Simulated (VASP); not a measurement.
# SbAs (R3m) in VASP: further runs, part 2 of 2

VASP 6.6.1. Earlier steps stand in the parts before.

### 4 Single point, r2SCAN

File POSCAR:

```
SbAs
1.0
    2.0327100000      1.1735900000      3.7165900000
   -2.0327100000      1.1735900000      3.7165900000
    0.0000000000     -2.3471800000      3.7165900000
Sb As
1 1
Direct
    0.2291000000      0.2291000000      0.2291000000
    0.7709000000      0.7709000000      0.7709000000
```

File INCAR.step1:

```
SYSTEM = SbAs
PREC     = Accurate       ! precision mode
ENCUT    = 550            ! plane-wave cutoff, eV
ISMEAR   = -1             ! smearing method
SIGMA    = 0.05           ! smearing width, eV
LREAL    = .False.        ! projectors in reciprocal space
LASPH    = .True.         ! aspherical terms in the spheres
NELM     = 120            ! most SCF steps
NBANDS   = 12             ! bands
GGA      = PE             ! functional
ALGO     = Normal         ! electronic algorithm
EDIFF    = 1E-5           ! SCF threshold, eV
LWAVE    = .True.         ! write WAVECAR
LCHARG   = .False.        ! write CHGCAR
GGA_COMPAT= .False.
```

File INCAR.step2:

```
SYSTEM = SbAs
PREC     = Accurate       ! precision mode
ENCUT    = 550            ! plane-wave cutoff, eV
EDIFF    = 1E-6           ! SCF threshold, eV
ISMEAR   = -1             ! smearing method
SIGMA    = 0.05           ! smearing width, eV
LREAL    = .False.        ! projectors in reciprocal space
LASPH    = .True.         ! aspherical terms in the spheres
NELM     = 120            ! most SCF steps
ALGO     = Normal         ! electronic algorithm
ISIF     = 2              ! what is computed and relaxed
LWAVE    = .False.        ! write WAVECAR
LCHARG   = .False.        ! write CHGCAR
METAGGA  = R2SCAN         ! meta-GGA
LMIXTAU  = .True.       
NBANDS   = 12             ! bands
ISTART   = 1            
GGA_COMPAT= .False.
```

File KPOINTS:

```
regular mesh
0
Gamma
  6 6 6
  0 0 0
```

Started as:

```console
cat potpaw_PBE.64/Sb/POTCAR potpaw_PBE.64/As/POTCAR > POTCAR
cp INCAR.step1 INCAR
mpirun -np 1 vasp_std > vasp.out
cp INCAR.step2 INCAR
mpirun -np 1 vasp_std > vasp.out
```

Run time: 3 min. Hardware: 1 thread of Intel Xeon 8259CL, shared host; peak memory 0.22 GiB.

The run converged. Its results:

```yaml
Free_energy: -40.4445 eV
Pressure: -0.2 GPa
Largest_force: 0.069 eV/Å
Band_gap_on_the_k_mesh: zero (bands 5 and 6 overlap by 0.18 eV)
```

Forces on the atoms (eV/Å):
```
Sb   0.000  0.000 -0.069
As   0.000  0.000  0.069
```

Stress tensor (GPa, compression positive):
```
-0.11  0.00  0.00
 0.00 -0.11  0.00
 0.00  0.00 -0.44
```

Levels at points of the mesh, in eV from the Fermi level:
| k point | band 3 | band 4 | band 5 | band 6 | band 7 | band 8 |
| --- | --- | --- | --- | --- | --- | --- |
| (0.00, 0.00, 0.00) | -2.42 | -1.99 | -1.99 | 2.00 | 2.99 | 2.99 |
| (0.50, 0.00, 0.00) | -2.51 | -2.50 | -0.32 | -0.18 | 0.65 | 1.19 |
| (0.50, 0.50, 0.00) | -5.65 | -4.00 | -3.90 | 1.84 | 5.26 | 6.32 |
| (0.50, 0.50, 0.50) | -1.64 | -1.64 | -0.42 | 0.73 | 0.73 | 1.67 |

Caveat: semilocal functionals underestimate gaps, and a narrow one can read as zero; the PAW data sets were made with another functional, which shifts forces and pressure a little; spin-orbit coupling is left out, which moves the levels of the heavy elements.

### 5 Single point, r2SCAN

File POSCAR:

```
SbAs
1.0
    2.0193365207      1.1658687896      3.7659808029
   -2.0193365207      1.1658687896      3.7659808029
    0.0000000000     -2.3317375792      3.7659808029
Sb As
1 1
Direct
    0.2291000000      0.2291000000      0.2291000000
    0.7709000000      0.7709000000      0.7709000000
```

File INCAR.step1:

```
  ALGO = Normal
  EDIFF = 1E-5
  ENCUT = 550
  GGA = PE
  GGA_COMPAT = F
  ISMEAR = -1
  LASPH = T
  LCHARG = F
  LREAL = F
  LWAVE = T
  NBANDS = 12
  NELM = 120
  PREC = Accurate
  SIGMA = 0.05
```

File INCAR.step2:

```
  ALGO = Normal
  EDIFF = 1E-6
  ENCUT = 550
  GGA_COMPAT = F
  ISIF = 2
  ISMEAR = -1
  ISTART = 1
  LASPH = T
  LCHARG = F
  LMIXTAU = T
  LREAL = F
  LWAVE = F
  METAGGA = R2SCAN
  NBANDS = 12
  NELM = 120
  PREC = Accurate
  SIGMA = 0.05
```

File KPOINTS:

```
k-points
0
Gamma
  6 6 6
```

Started as:

```console
cat potpaw_PBE.64/Sb/POTCAR potpaw_PBE.64/As/POTCAR > POTCAR
cp INCAR.step1 INCAR
mpirun -np 1 vasp_std > vasp.out
cp INCAR.step2 INCAR
mpirun -np 1 vasp_std > vasp.out
```

It took 2.8 min on 1 thread of Intel Xeon 8259CL, shared host; peak memory 0.22 GiB.

It converged, with:

- Free energy: -40.4409 eV
- Pressure: 0.0 GPa
- Largest force: 0.124 eV/Å
- Band gap on the k mesh: zero (bands 5 and 6 overlap by 0.18 eV)

Forces in eV/Å, atoms in the order of the input:
```
Sb   0.000  0.000 -0.124
As   0.000  0.000  0.124
```

Stress tensor (GPa, compression positive):
```
 0.46  0.00  0.00
 0.00  0.46  0.00
 0.00  0.00 -0.87
```

Levels at points of the mesh, in eV from the Fermi level:
```tsv
k point	band 1	band 2	band 3	band 4	band 5	band 6	band 7	band 8	band 9	band 10
(0.00, 0.00, 0.00)	-14.21	-5.60	-2.54	-1.90	-1.90	2.03	2.99	2.99	6.55	6.55
(0.50, 0.00, 0.00)	-11.94	-10.20	-2.61	-2.49	-0.33	-0.18	0.59	1.25	8.27	8.61
(0.50, 0.50, 0.00)	-11.83	-8.89	-5.63	-4.04	-3.81	1.87	5.21	6.28	7.00	9.92
(0.50, 0.50, 0.50)	-13.01	-9.54	-1.55	-1.55	-0.26	0.85	0.85	1.75	7.73	9.74
```

Caveat: semilocal functionals underestimate gaps, and a narrow one can read as zero; the PAW data sets were made with another functional, which shifts forces and pressure a little; spin-orbit coupling is left out, which moves the levels of the heavy elements.

### 6 Single point, r2SCAN

File POSCAR:

```
SbAs
1.0
    2.0063081805      1.1583468461      3.8150498188
   -2.0063081805      1.1583468461      3.8150498188
    0.0000000000     -2.3166936922      3.8150498188
Sb As
1 1
Direct
    0.2291000000      0.2291000000      0.2291000000
    0.7709000000      0.7709000000      0.7709000000
```

File INCAR.step1:

```
SYSTEM = SbAs
  PREC = Accurate
  ENCUT = 550
  ISMEAR = -1
  SIGMA = 0.05
  LREAL = .FALSE.
  LASPH = .TRUE.
  NELM = 120
  NBANDS = 12
  GGA = PE
  ALGO = Normal
  EDIFF = 1E-5
  LWAVE = .TRUE.
  LCHARG = .FALSE.
  GGA_COMPAT = .FALSE.
```

File INCAR.step2:

```
SYSTEM = SbAs
  PREC = Accurate
  ENCUT = 550
  EDIFF = 1E-6
  ISMEAR = -1
  SIGMA = 0.05
  LREAL = .FALSE.
  LASPH = .TRUE.
  NELM = 120
  ALGO = Normal
  ISIF = 2
  LWAVE = .FALSE.
  LCHARG = .FALSE.
  METAGGA = R2SCAN
  LMIXTAU = .TRUE.
  NBANDS = 12
  ISTART = 1
  GGA_COMPAT = .FALSE.
```

File KPOINTS:

```
regular mesh
0
G
  6 6 6
  0 0 0
```

Potentials or basis: VASP PAW PBE potentials, release 64 (Sb, As).

Started as:

```console
cat potpaw_PBE.64/Sb/POTCAR potpaw_PBE.64/As/POTCAR > POTCAR
cp INCAR.step1 INCAR
mpirun -np 1 vasp_std > vasp.out
cp INCAR.step2 INCAR
mpirun -np 1 vasp_std > vasp.out
```

Run time: 2.8 min. Hardware: 1 thread of Intel Xeon 8259CL, shared host; peak memory 0.22 GiB.

It converged, with:

```
Free energy            : -40.4332 eV
Pressure               : 0.3 GPa
Largest force          : 0.180 eV/Å
Band gap on the k mesh : zero (bands 5 and 6 overlap by 0.17 eV)
```

Forces on the atoms (eV/Å):
```
Sb   0.000  0.000 -0.180
As   0.000  0.000  0.180
```

Stress tensor (GPa, compression positive):
```
 1.00  0.00  0.00
 0.00  1.00  0.00
 0.00  0.00 -1.23
```

Levels at points of the mesh, in eV from the Fermi level:
```csv
k point,band 2,band 3,band 4,band 5,band 6,band 7,band 8,band 9
"(0.00, 0.00, 0.00)",-5.65,-2.65,-1.79,-1.79,2.07,3.02,3.02,6.66
"(0.50, 0.00, 0.00)",-10.15,-2.70,-2.46,-0.34,-0.18,0.56,1.32,8.14
"(0.50, 0.50, 0.00)",-8.88,-5.60,-4.05,-3.72,1.91,5.17,6.23,6.96
"(0.50, 0.50, 0.50)",-9.55,-1.45,-1.45,-0.08,0.98,0.98,1.83,7.70
```

Caveat: semilocal functionals underestimate gaps, and a narrow one can read as zero; the PAW data sets were made with another functional, which shifts forces and pressure a little; spin-orbit coupling is left out, which moves the levels of the heavy elements.

### 7 Summary

| cell | gap on the mesh (eV) | pressure (GPa) | largest force (eV/Å) |
| --- | --- | --- | --- |
| a = 4.329 Å, angles 56.8°, 2 atoms | none | -0.7 | 0.02 |
| a = 4.362 Å, angles 56.0°, 2 atoms | none | -0.5 | 0.02 |
| a = 4.396 Å, angles 55.1°, 2 atoms | none | -0.2 | 0.07 |
| a = 4.429 Å, angles 54.2°, 2 atoms | none | 0.0 | 0.12 |
| a = 4.463 Å, angles 53.4°, 2 atoms | none | 0.3 | 0.18 |

Alike in all rows: task single point; level r2SCAN; potentials or basis VASP PAW PBE potentials, release 64 (Sb, As); no spin polarisation; k mesh 6 × 6 × 6; cutoff (eV) 550; smearing fermi-dirac 0.05 eV.

Caveats: semilocal functionals underestimate gaps, and a narrow one can read as zero; the PAW data sets were made with another functional, which shifts forces and pressure a little; spin-orbit coupling is left out, which moves the levels of the heavy elements.

Absolute energies hang on the potentials; compare differences alone.
